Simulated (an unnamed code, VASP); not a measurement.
# PbC2: VASP beside the unnamed code, part 2 of 2

One calculation is typed for both programs; each brings its own data sets and cutoff. How far apart do they land? The cell is invented: As first built, before any earlier steps moved the atoms (in the runner's words): it takes the CaC2 structure with some of its atoms replaced by other elements, volume scaled by an estimate. It may not be a known or stable phase. The cell is taken from a series of VASP runs on this material, whose earlier steps may have relaxed, scaled or displaced it; both programs get it as it stands. Other levels of theory on this material are compared in a session of their own.

VASP 6.6.1 and the unnamed code.

So far. Step 3 (VASP: band structure, r2SCAN): The run ends at a pressure of -1.45 GPa, with forces up to 0.55 eV/Å.

## (5) Other set-ups

Further runs change the set-up of one program: the unnamed code's method, potentials or start, or VASP's data sets, cutoff or form of LDA. The table gives the unnamed code less VASP for each quantity, since a change that brings one quantity closer may part another.

```
                                        run  r.m.s. force difference (meV/Å)  pressure (GPa)  gap over the path points (eV)
                                   as above                               78           -0.18                         -0.013
                       cores kept as stored                               90           -0.21                         -0.013
   unnamed's larger PAW set (cutoff 800 eV)                               87           -0.18                        -0.0030
norm-conserving potentials (cutoff 1200 eV)                               91           -0.25                         0.0097
```

Wall times of the further runs, in the table's order: the unnamed code 2.7 s, the unnamed code 5.6 s and the unnamed code 8.1 s, on 2 threads of Arm Neoverse V2, shared host.

## (6) VASP: band structure, r2SCAN, spin-orbit coupling

The same path points are solved in both programs, so levels can be compared one by one.

Contents of INCAR:

```
SYSTEM = PbC2
PREC = Accurate
ENCUT = 520
EDIFF = 1E-06
NELM = 100
ISMEAR = 0
SIGMA = 0.02
LREAL = .FALSE.
ALGO = Normal
METAGGA = R2SCAN
LASPH = .TRUE.
LNONCOLLINEAR = .TRUE.
MAGMOM = 0 0 0 0 0 0 0 0 0
NBANDS = 34
GGA_COMPAT = .FALSE.
LSORBIT = .TRUE.
LORBIT = 11
LWAVE = .FALSE.
LCHARG = .FALSE.
KPAR = 4
```

Contents of POSCAR:

```
PbC2
1.0
   -2.0641848795      2.0641848795      3.3773085415
    2.0641848795     -2.0641848795      3.3773085415
    2.0641848795      2.0641848795     -3.3773085415
Pb C
1 2
Direct
    0.0000000000      0.0000000000      0.0000000000
    0.5940435273      0.5940435273      0.0000000000
    0.4059564727      0.4059564727      0.0000000000
```

Contents of KPOINTS:

```
Automatic mesh
0
Gamma
7 7 7
0 0 0
```

Contents of KPOINTS_OPT:

```
Line mode
16
Line-mode
Reciprocal
  0.00000000   0.00000000   0.00000000 GAMMA
  0.00000000   0.00000000   0.50000000 X

  0.00000000   0.00000000   0.50000000 X
 -0.18677800   0.18677800   0.50000000 Y

 -0.18677800   0.18677800   0.50000000 Y
 -0.34338900   0.34338900   0.34338900 S

 -0.34338900   0.34338900   0.34338900 S
  0.00000000   0.00000000   0.00000000 GAMMA

  0.00000000   0.00000000   0.00000000 GAMMA
  0.50000000   0.50000000  -0.50000000 Z

  0.50000000   0.50000000  -0.50000000 Z
  0.34338900   0.65661100  -0.34338900 S1

  0.34338900   0.65661100  -0.34338900 S1
  0.00000000   0.50000000   0.00000000 N

  0.00000000   0.50000000   0.00000000 N
  0.25000000   0.25000000   0.25000000 P

  0.25000000   0.25000000   0.25000000 P
  0.50000000   0.50000000  -0.18677800 Y1

  0.50000000   0.50000000  -0.18677800 Y1
  0.50000000   0.50000000  -0.50000000 Z

  0.00000000   0.00000000   0.50000000 X
  0.25000000   0.25000000   0.25000000 P
```

Potentials, in the order of the species: Pb_d and C (PBE family, release 64).

Run with:

```console
$ mpirun -np 4 vasp_ncl
```

Numbers of over 12 decimals in the logs are rounded to 6 here.

The log of the run:

```text
[banner, memory and clock lines left out]
running    4 mpi-ranks, on    1 nodes
[...]
[... a notice as in an earlier step ...]

 LDA part: xc-table for (None), standard interpolation
 POSCAR, INCAR and KPOINTS ok, starting setup
[...]
entering main loop
       N       E                     dE             d eps       ncg     rms          rms(c)
DAV:   1     0.171887654237E+03    0.17189E+03   -0.10112E+04  2720   0.140E+03
DAV:   2    -0.521467723648E+02   -0.22403E+03   -0.21101E+03  2844   0.388E+02
DAV:   3    -0.793941520625E+02   -0.27247E+02   -0.26146E+02  3646   0.151E+02
DAV:   4    -0.808065125521E+02   -0.14124E+01   -0.14009E+01  3342   0.354E+01
[...]
DAV:  13    -0.729450610074E+02    0.92061E-05   -0.14032E-04  3056   0.119E-01    0.780E-03
DAV:  14    -0.729450623044E+02   -0.12971E-05   -0.61061E-06  2820   0.224E-02    0.268E-03
DAV:  15    -0.729450620989E+02    0.20556E-06   -0.30821E-07  1550   0.783E-03
   1 F= -.72945062E+02 E0= -.72945062E+02  d E =-.164592E-24  mag=     0.0000    -0.0000     0.0000
 Start KPOINTS_OPT (optional k-point list driver)
k-point batch [1-40\176]
       N       E                     dE             ncg
DAV:   1     0.341873938915E+04   -0.19730E+05     2720
DAV:   2    -0.525948804976E+04   -0.86782E+04     2848
DAV:   3    -0.629073784468E+04   -0.10312E+04     3648
DAV:   4    -0.634143461268E+04   -0.50697E+02     3120
DAV:   5    -0.634381160248E+04   -0.23770E+01     3968
DAV:   6    -0.634384763180E+04   -0.36029E-01     3304
DAV:   7    -0.634384851567E+04   -0.88387E-03     4048
DAV:   8    -0.634384852724E+04   -0.11574E-04     3202
DAV:   9    -0.634384852750E+04   -0.25432E-06     2184
[...]
k-point batch [161-176\176]
       N       E                     dE             ncg
DAV:   1     0.181162976013E+05   -0.10696E+05     1088
DAV:   2     0.146073011668E+05   -0.35090E+04     1144
DAV:   3     0.142113031266E+05   -0.39600E+03     1388
DAV:   4     0.141901109094E+05   -0.21192E+02     1208
DAV:   5     0.141891524734E+05   -0.95844E+00     1624
DAV:   6     0.141891401561E+05   -0.12317E-01     1306
DAV:   7     0.141891398454E+05   -0.31078E-03     1640
DAV:   8     0.141891398409E+05   -0.44666E-05     1280
DAV:   9     0.141891398408E+05   -0.97834E-07      840
```

Parts of OUTCAR (step 6):

```text
  Total       -0.3320236     -0.3320236     -0.9717253      0.0000000     -0.0000000      0.0000000
  in kB       -9.2416935     -9.2416935    -27.0474412      0.0000000     -0.0000000      0.0000000
  external PRESSURE =     -15.1769428 kB  Pullay stress =       0.0000000 kB

 POSITION                                       TOTAL-FORCE (eV/Angst)
 -----------------------------------------------------------------------------------
      0.00000      0.00000      0.00000         0.000000      0.000000      0.000000
      0.00000      0.00000      4.01254        -0.000000     -0.000000     -0.501720
      0.00000      0.00000      2.74208         0.000000      0.000000      0.501720
 -----------------------------------------------------------------------------------
    total drift:                               -0.000000      0.000000     -0.000000

  FREE ENERGIE OF THE ION-ELECTRON SYSTEM (eV)
  ---------------------------------------------------
  free  energy   TOTEN  =       -72.9450620989 eV

  energy  without entropy=      -72.9450620989  energy(sigma->0) =      -72.94506210

 magnetization (x)
# of ion       s       p       d       tot
------------------------------------------
    1       -0.000  -0.000  -0.000  -0.000
    2        0.000  -0.000   0.000  -0.000
    3        0.000  -0.000   0.000  -0.000
--------------------------------------------------
tot          0.000  -0.000  -0.000  -0.000

 magnetization (y)
# of ion       s       p       d       tot
------------------------------------------
    1        0.000   0.000   0.000   0.000
    2       -0.000   0.000   0.000   0.000
    3        0.000   0.000   0.000   0.000
--------------------------------------------------
tot         -0.000   0.000   0.000   0.000

 magnetization (z)
# of ion       s       p       d       tot
------------------------------------------
    1       -0.000   0.000   0.000  -0.000
    2        0.000   0.000   0.000   0.000
    3        0.000   0.000   0.000   0.000
--------------------------------------------------
tot         -0.000   0.000   0.000  -0.000

[... 1 part as in an earlier step ...]

[... 2 further parts left out ...]
[key lines of the parts left out:]
E-fermi :   3.6549
```

VASP adds spin-orbit coupling inside the spheres on scalar-relativistic partial waves, which describe the 6p1/2 states imperfectly, so such gaps can be off by a tenth of an eV or more.

## (7) the unnamed code: band structure, r2SCAN, spin-orbit coupling

The same cell, functional, mesh and smearing now go to the unnamed code, which takes its cutoff from its data sets.

The cell is taken from a series of VASP runs on this material, whose earlier steps may have relaxed, scaled or displaced it; both programs get it as it stands.

Contents of input.yaml:

```yaml
crystal:
  lattice:
    - [-2.0641848795, 2.0641848795, 3.3773085415]
    - [2.0641848795, -2.0641848795, 3.3773085415]
    - [2.0641848795, 2.0641848795, -3.3773085415]
  atoms:
    - { symbol: Pb, position: [0.0, 0.0, 0.0] }
    - { symbol: C, position: [0.5940435273, 0.5940435273, 0.0] }
    - { symbol: C, position: [0.4059564727, 0.4059564727, 0.0] }
hamiltonian:
  xc: r2scan
  pseudopotentials: { kind: paw_fr }
magnetization:
  noncollinear: true
  spin_orbit: true
kpoints:
  mp_grid: { grid: [7, 7, 7] }
  band_path:
    path:
      - [0.0, 0.0, 0.0]
      - [0.0, 0.0, 0.2]
      - [0.0, 0.0, 0.4]
      - [-0.0249, 0.0249, 0.5]
      - [-0.09961, 0.09961, 0.5]
      - [-0.17433, 0.17433, 0.5]
      - [-0.22854, 0.22854, 0.45824]
      - [-0.29119, 0.29119, 0.39559]
      - [-0.34339, 0.34339, 0.34339]
      - [-0.20603, 0.20603, 0.20603]
      - [-0.13736, 0.13736, 0.13736]
      - [-0.06868, 0.06868, 0.06868]
      - [0.06667, 0.06667, -0.06667]
      - [0.26667, 0.26667, -0.26667]
      - [0.46667, 0.46667, -0.46667]
      - [0.45824, 0.54176, -0.45824]
      - [0.39559, 0.60441, -0.39559]
      - [0.34339, 0.65661, -0.34339]
      - [0.20603, 0.59397, -0.20603]
      - [0.06868, 0.53132, -0.06868]
      - [0.0, 0.5, 0.0]
      - [0.03333, 0.46667, 0.03333]
      - [0.13333, 0.36667, 0.13333]
      - [0.23333, 0.26667, 0.23333]
      - [0.31667, 0.31667, 0.13353]
      - [0.41667, 0.41667, -0.04119]
      - [0.5, 0.5, -0.18678]
      - [0.5, 0.5, -0.31207]
      - [0.5, 0.5, -0.43736]
      - [0.03333, 0.03333, 0.46667]
      - [0.13333, 0.13333, 0.36667]
      - [0.25, 0.25, 0.25]
    npoints: 1
scf:
  occupations: { method: gaussian, width: 0.02 }
  n_extra_bands: 14
output:
  forces: true
  stress: true
  eigenvalues: true
  write_density: true
  write_potential: true
  elf: true
  volumetric_format: npy
```

Run with:

```console
$ dft run input.yaml --threads 2 --pin off --max-ram 4608MiB --backend cpu --events-out ev --progress --plain --runs-dir out
```

The log of the run:

```text
[...]
non-collinear run that drives no moment, with spin-orbit: no starting moment large enough to seed its density (crystal.atoms[].spin), no starting occupations that ask for one, no magnetisation constraint and no magnetic field, so the semilocal B_xc is pinned to zero
Crystal: 3 atoms, lattice volume = 57.561 Å³
[...]
k-point 0: bands = [... 18 lower, 3.7549, 3.7549, 5.9977, 5.9977, 9.4438, 9.4438, 10.3239, 10.3239, ... 10 higher]
  k-point 1: bands = [... 18 lower, 4.1202, 4.1202, 6.0815, 6.0815, 8.8191, 8.8191, 9.8778, 9.8778, ... 10 higher]
  k-point 2: bands = [... 18 lower, 3.8769, 3.8769, 5.5302, 5.5302, 8.9820, 8.9820, 9.1225, 9.1225, ... 10 higher]
  k-point 39: bands = [... 18 lower, 3.2481, 3.2481, 5.3394, 5.3394, 10.1697, 10.1697, 11.3211, 11.3211, ... 10 higher]
[key lines of the parts left out:]
SCF converged after 8 iterations
Magnetization: |M| = 0.0000 μB,  M = (+0.0000, +0.0000, +0.0000) μB
Free energy (F): -12386.966681 eV
Fermi energy:    7.061722 eV
P = ⅓ Tr σ = -1.7394 GPa (-17.394 kbar)
```

It took 26 s on 2 threads of Arm Neoverse V2, shared host; peak memory 0.75 GiB; 51 s of CPU time.

## (8) Comparison

What differs besides the data sets and the points named for the pairs above, as far as they apply: spin-orbit coupling enters by fully relativistic files in the unnamed code and inside the spheres in VASP. Total energies have different zeros and are not compared.

Compared:

```
                     quantity  unnamed  VASP  difference
               pressure (GPa)   -1.74  -1.52       -0.22
gap over the path points (eV)   1.638  1.759      -0.121
```

Forces (eV/Å; atoms numbered as in POSCAR):

```
atom       unnamed x, y, z          VASP x, y, z
 Pb1   0.000, 0.000, 0.000   0.000, 0.000, 0.000
  C2  0.000, 0.000, -0.642  0.000, 0.000, -0.502
  C3   0.000, 0.000, 0.642   0.000, 0.000, 0.502
```

Levels at points of the path, from each program's valence-band top (eV; 8 filled, then empty):

```
k (reciprocal lattice)                                                                        unnamed                                                                           VASP
     0.000 0.000 0.000  -4.17 -4.17 -2.57 -2.57 -2.43 -2.43 -0.19 -0.19 3.26 3.26 4.14 4.14 4.17 4.17  -4.13 -4.13 -2.53 -2.53 -2.41 -2.41 -0.19 -0.19 3.46 3.46 4.16 4.16 4.20 4.20
     0.000 0.000 0.200  -4.50 -4.50 -2.85 -2.85 -1.90 -1.90 -0.26 -0.26 2.46 2.46 3.38 3.38 3.77 3.77  -4.46 -4.46 -2.82 -2.82 -1.88 -1.88 -0.26 -0.26 2.63 2.63 3.40 3.40 3.78 3.78
     0.000 0.000 0.400  -5.04 -5.04 -3.96 -3.96 -3.39 -3.39 -0.62 -0.62 2.54 2.54 3.62 3.62 5.00 5.00  -5.01 -5.01 -3.93 -3.93 -3.37 -3.37 -0.61 -0.61 2.55 2.55 3.79 3.79 5.02 5.02
    -0.025 0.025 0.500  -5.16 -5.16 -4.70 -4.70 -3.47 -3.47 -0.57 -0.57 2.42 2.42 3.95 3.95 5.62 5.62  -5.12 -5.12 -4.67 -4.67 -3.44 -3.44 -0.56 -0.56 2.44 2.44 4.14 4.14 5.63 5.63
    -0.100 0.100 0.500  -5.31 -5.31 -4.59 -4.59 -3.00 -3.00 -0.55 -0.55 2.52 2.52 3.80 3.80 5.35 5.35  -5.27 -5.27 -4.57 -4.57 -2.97 -2.97 -0.54 -0.54 2.56 2.56 3.96 3.96 5.37 5.37
    -0.174 0.174 0.500  -5.59 -5.59 -4.37 -4.37 -2.25 -2.25 -0.57 -0.57 2.69 2.69 3.44 3.44 5.12 5.12  -5.55 -5.55 -4.34 -4.34 -2.23 -2.23 -0.56 -0.56 2.77 2.77 3.53 3.53 5.15 5.15
    -0.229 0.229 0.458  -5.81 -5.81 -4.03 -4.03 -1.77 -1.77 -0.75 -0.75 2.72 2.72 3.47 3.47 5.02 5.02  -5.78 -5.78 -4.01 -4.01 -1.75 -1.75 -0.73 -0.73 2.85 2.85 3.51 3.51 5.05 5.05
    -0.291 0.291 0.396  -5.99 -5.99 -3.27 -3.27 -1.65 -1.65 -1.09 -1.09 2.83 2.83 3.77 3.77 4.89 4.89  -5.95 -5.95 -3.24 -3.24 -1.64 -1.64 -1.07 -1.07 2.97 2.97 3.79 3.79 4.92 4.92
    -0.343 0.343 0.343  -6.04 -6.04 -2.73 -2.73 -2.04 -2.04 -1.11 -1.11 2.92 2.92 3.90 3.90 4.84 4.84  -6.00 -6.00 -2.70 -2.70 -2.02 -2.02 -1.09 -1.09 3.07 3.07 3.92 3.92 4.87 4.87
    -0.206 0.206 0.206  -4.98 -4.98 -2.14 -2.14 -1.85 -1.85 -0.26 -0.26 1.87 1.87 2.90 2.90 4.08 4.08  -4.94 -4.94 -2.12 -2.12 -1.83 -1.83 -0.26 -0.26 2.01 2.01 2.91 2.91 4.12 4.12
```

The forces differ by 66 meV/Å r.m.s., which is 27.9 % of the r.m.s. force of 0.24 eV/Å (both taken over all components). Among the levels compared at these points, filled levels agree within 47 meV and empty ones within 207 meV.

## (9) Further runs

Further runs change the set-up of one program: the unnamed code's method, potentials or start, or VASP's data sets, cutoff or form of LDA. The table gives the unnamed code less VASP for each quantity, since a change that brings one quantity closer may part another.

```
                                        run  r.m.s. force difference (meV/Å)  pressure (GPa)  gap over the path points (eV)
                                   as above                               66           -0.22                          -0.12
                       cores kept as stored                               79           -0.25                          -0.12
   unnamed's larger PAW set (cutoff 800 eV)                               72           -0.23                          -0.11
norm-conserving potentials (cutoff 1200 eV)                              139           -0.42                          -0.12
```

Wall times of the further runs, in the table's order: the unnamed code 26 s, the unnamed code 58 s and the unnamed code 73 s, on 2 threads of Arm Neoverse V2, shared host.

## (10) What came out

| Property | Result |
| --- | --- |
| r.m.s. force difference (band structure, r2SCAN) | 30 % of the r.m.s. force |
| r.m.s. force difference (band structure, r2SCAN, spin-orbit coupling) | 28 % of the r.m.s. force |
| difference in gap over the path points (band structure, r2SCAN, spin-orbit coupling) | -0.12 eV |

**Reading.** The r.m.s. force difference is 30 % of the r.m.s. force (band structure, r2SCAN), beyond the 3 % picked in this series as the mark of a large difference. Band structure, r2SCAN, the unnamed code's larger PAW set (cutoff 800 eV): the difference in gap over the path points goes from -0.013 to -0.0030 eV. Band structure, r2SCAN, norm-conserving potentials (cutoff 1200 eV): the difference in pressure goes from -0.18 to -0.25 GPa; the difference in gap over the path points goes from -0.013 to 0.0097 eV. Band structure, r2SCAN, spin-orbit coupling, norm-conserving potentials (cutoff 1200 eV): r.m.s. force difference goes from 66 to 139 meV/Å; the difference in pressure goes from -0.22 to -0.42 GPa. 12 further runs of this series are not shown here. Such differences can come from data sets, numerical settings and the points named under the comparisons, not from the functional's error against experiment.

[Lines on the potential files, build, host, timing and source positions are cut from VASP's logs without a mark.]

[Logs are printed without paths, hosts, clocks, repeated set-up lines and the standing remarks that a program may print on its own settings, such as how far it seeks lower states.]

[Hosts, paths, dates, database ids (printed as entryN), source tags and the programs' standing remarks are cut or masked in the printed files.]
